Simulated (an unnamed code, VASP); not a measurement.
# VSe2: VASP beside the unnamed code, part 2 of 2

Wanted: the spread between two codes on one cell, functional and k mesh. The cell is taken from a series of runs on this material, whose earlier steps may have relaxed, scaled, displaced or heated it; both programs get it as it stands. Other levels of theory on this material are compared in a session of their own.

VASP 6.6.1 and the unnamed code.

So far: Set-up; the unnamed code: single point, PBEsol; VASP: single point, PBEsol.

## Step 3: VASP: single point, PBEsol (continued)

Level of this step: PBEsol, spin-polarised from a ferromagnetic start; plane waves and PAW (Se, V_sv) (VASP).

Numbers of over 12 decimals in the logs are rounded to 6 here.

Parts of OUTCAR (step 3):

```text
ion  position               nearest neighbor table
   1  0.333  0.667  0.588-   3 2.50   3 2.50   3 2.50
   2  0.333  0.667  0.412-   3 2.50   3 2.50   3 2.50
   3  0.000  0.000  0.500-   1 2.50   2 2.50   1 2.50   2 2.50   1 2.50   2 2.50

  LATTYP: Found a hexagonal cell.
 ALAT       =     3.3394796268
 C/A-ratio  =     5.4499509007

 Subroutine GETGRP returns: Found 12 space group operations
 (whereof 12 operations were pure point group operations)

The static configuration has the point symmetry D_3h.

 Found     12 irreducible k-points:

   k-points           NKPTS =     12   k-points in BZ     NKDIM =     12   number of bands    NBANDS=     21

   dimension x,y,z NGX =    24 NGY =   24 NGZ =  120
   dimension x,y,z NGXF=    48 NGYF=   48 NGZF=  240

   ENCUT  =  400.0 eV  29.40 Ry    5.42 a.u.   5.45  5.45 29.68*2*pi/ulx,y,z

   NELECT =      25.0000    total number of electrons

 k-points in reciprocal lattice and weights: Automatic mesh
   0.00000000  0.00000000  0.00000000       0.012
   0.11111111 -0.00000000  0.00000000       0.074
   0.22222222 -0.00000000  0.00000000       0.074
   0.33333333  0.00000000  0.00000000       0.074
   0.44444444 -0.00000000  0.00000000       0.074
   0.11111111  0.11111111  0.00000000       0.074
   0.22222222  0.11111111  0.00000000       0.148
   0.33333333  0.11111111  0.00000000       0.148
   0.44444444  0.11111111  0.00000000       0.074
   0.22222222  0.22222222  0.00000000       0.074
   0.33333333  0.22222222  0.00000000       0.148
   0.33333333  0.33333333  0.00000000       0.025

 average (electrostatic) potential at core
       1 -59.6786       2 -59.6786       3 -82.2885

 E-fermi :  -1.9335

 spin component 1
 k-point     1 :       0.0000    0.0000    0.0000
  band No.  band energies     occupation
    ...
      9      -3.6813      1.00000
     10      -3.3914      1.00000
     11      -2.7363      1.00000
     12      -2.7363      1.00000
     13      -2.0331      1.00000
     14       0.6800      0.00000
     15       0.6800      0.00000
     16       0.7566      0.00000
     17       0.7566      0.00000
     18       2.8019      0.00000
    ...

 k-point     2 :       0.1111   -0.0000    0.0000
  band No.  band energies     occupation
    ...
      9      -3.6572      1.00000
     10      -3.5834      1.00000
     11      -2.9378      1.00000
     12      -2.6948      1.00000
     13      -2.1018      1.00000
     14       0.1267      0.00000
     15       0.1685      0.00000
     16       0.4887      0.00000
     17       0.7939      0.00000
     18       3.1371      0.00000
    ...

 k-point     3 :       0.2222   -0.0000    0.0000
  band No.  band energies     occupation
    ...
      9      -4.3814      1.00000
     10      -3.3744      1.00000
     11      -3.3211      1.00000
     12      -2.9371      1.00000
     13      -2.3875      1.00000
     14      -0.5291      0.00000
     15      -0.0877      0.00000
     16      -0.0756      0.00000
     17       1.0031      0.00000
     18       3.7534      0.00000
    ...

 k-point     4 :       0.3333    0.0000    0.0000
  band No.  band energies     occupation
    ...
      9      -5.4650      1.00000
     10      -3.7878      1.00000
     11      -3.1684      1.00000
     12      -2.9888      1.00000
     13      -2.6945      1.00000
     14      -0.7204      0.00000
     15      -0.6381      0.00000
     16       0.3781      0.00000
     17       1.1531      0.00000
     18       4.1699      0.00000
    ...

 k-point     5 :       0.4444   -0.0000    0.0000
  band No.  band energies     occupation
    ...
      9      -5.4025      1.00000
     10      -4.0255      1.00000
     11      -3.2385      1.00000
     12      -2.7410      1.00000
     13      -2.6806      1.00000
     14      -0.9691      0.00000
     15      -0.7832      0.00000
     16       0.8635      0.00000
     17       1.2183      0.00000
     18       3.1432      0.00000
    ...

 k-point     6 :       0.1111    0.1111    0.0000
  band No.  band energies     occupation
    ...
      9      -4.0391      1.00000
     10      -3.5146      1.00000
     11      -3.4615      1.00000
     12      -2.6355      1.00000
     13      -2.2795      1.00000
     14      -0.3806      0.00000
     15      -0.2021      0.00000
     16      -0.0193      0.00000
     17       0.9505      0.00000
     18       3.5893      0.00000
    ...

  Total       -1.6346909     -1.6346909     -1.1481196      0.0000000      0.0000000      0.0000000
  in kB      -14.9000115    -14.9000115    -10.4649730      0.0000000      0.0000000      0.0000000
  external PRESSURE =     -13.4216653 kB  Pullay stress =       0.0000000 kB

  energy-cutoff  :      400.00
  volume of cell :      175.78
      direct lattice vectors                 reciprocal lattice vectors
     3.339479627  0.000000000  0.000000000     0.299447852  0.172886298  0.000000000
    -1.669739813  2.892074192  0.000000000     0.000000000  0.345772596  0.000000000
     0.000000000  0.000000000 18.200000000     0.000000000  0.000000000  0.054945055

 POSITION                                       TOTAL-FORCE (eV/Angst)
 -----------------------------------------------------------------------------------
     -0.00000      1.92805     10.69839        -0.000000      0.000000     -0.312320
     -0.00000      1.92805      7.50161        -0.000000     -0.000000      0.312320
      0.00000      0.00000      9.10000         0.000000     -0.000000      0.000000
 -----------------------------------------------------------------------------------
    total drift:                                0.000000     -0.000000     -0.000000

  FREE ENERGIE OF THE ION-ELECTRON SYSTEM (eV)
  ---------------------------------------------------
  free  energy   TOTEN  =       -19.4323286645 eV

  energy  without entropy=      -19.4323286645  energy(sigma->0) =      -19.43232866

 total charge
# of ion       s       p       d       tot
------------------------------------------
    1        1.480   2.313   0.045   3.838
    2        1.480   2.313   0.045   3.838
    3        2.233   6.203   3.040  11.476
--------------------------------------------------
tot          5.193  10.830   3.131  19.153

 magnetization (x)
# of ion       s       p       d       tot
------------------------------------------
    1       -0.001  -0.062   0.006  -0.057
    2       -0.001  -0.062   0.006  -0.057
    3        0.011   0.012   0.962   0.985
--------------------------------------------------
tot          0.010  -0.112   0.973   0.871

[... 6 further parts left out ...]
```

## Step 4: Comparison

Known differences besides the potentials themselves: VASP starts from the moments at which the unnamed code ended; the data sets hold 45 valence electrons in the unnamed code (on its default PAW (the set named soft_2) files) and 25 in VASP; the cutoff is 420 eV in the unnamed code and 400 eV in VASP; the unnamed code makes its cores anew for this functional, VASP keeps those of its PBE data sets; site moments are counted in spheres of each program's own size. Total energies have different zeros and are not compared.

Both answers:

```csv
quantity,unnamed code,VASP,difference
total moment (μB),1.00,1.00,0.00
moment on V3 (μB),0.92,0.98,-0.07
moment on Se1 (μB),-0.05,-0.06,+0.01
moment on Se2 (μB),-0.05,-0.06,+0.01
```

Where the cell holds vacuum, a pressure given here is an average over it and none of the material.

## Step 5: Outcome

```yaml
difference_in_total_moment_single_point_pbesol: 0 μB
```

In words: The difference in total moment is 0 μB (single point, PBEsol). The data sets hold unlike numbers of valence electrons (45 in the unnamed code and 25 in VASP), so part of the differences may come from the potentials. 5 further pairs of this series are not shown here. Such differences can come from data sets, numerical settings and the points named under the comparisons, not from the functional's error against experiment.

Measured cost of the runs behind these results (PBEsol, spin-polarised, VSe2, 3 atoms, k-mesh 9×9×1), on shared hosts:

| program | run | cutoff | dense mesh | hardware | wall time |
| --- | --- | --- | --- | --- | --- |
| VASP | SCF | 400 eV | – | 2 MPI ranks of AMD EPYC 7B13 (Zen 3) | not given |
| unnamed code | SCF and optical response | 420 eV | 18×18×1 | 4 threads of Intel Xeon Platinum 8488C (Sapphire Rapids) | 33 s |

[Lines on the potential files, build, host, timing and source positions are cut from VASP's logs without a mark.]

[Logs are printed without paths, hosts, clocks, repeated set-up lines and the standing remarks that a program may print on its own settings, such as how far it seeks lower states.]

[Hosts, paths, dates, database ids (printed as entryN), source tags and the programs' standing remarks are cut or masked in the printed files.]

[VASP runs that did not converge can be left out without a line of their own.]
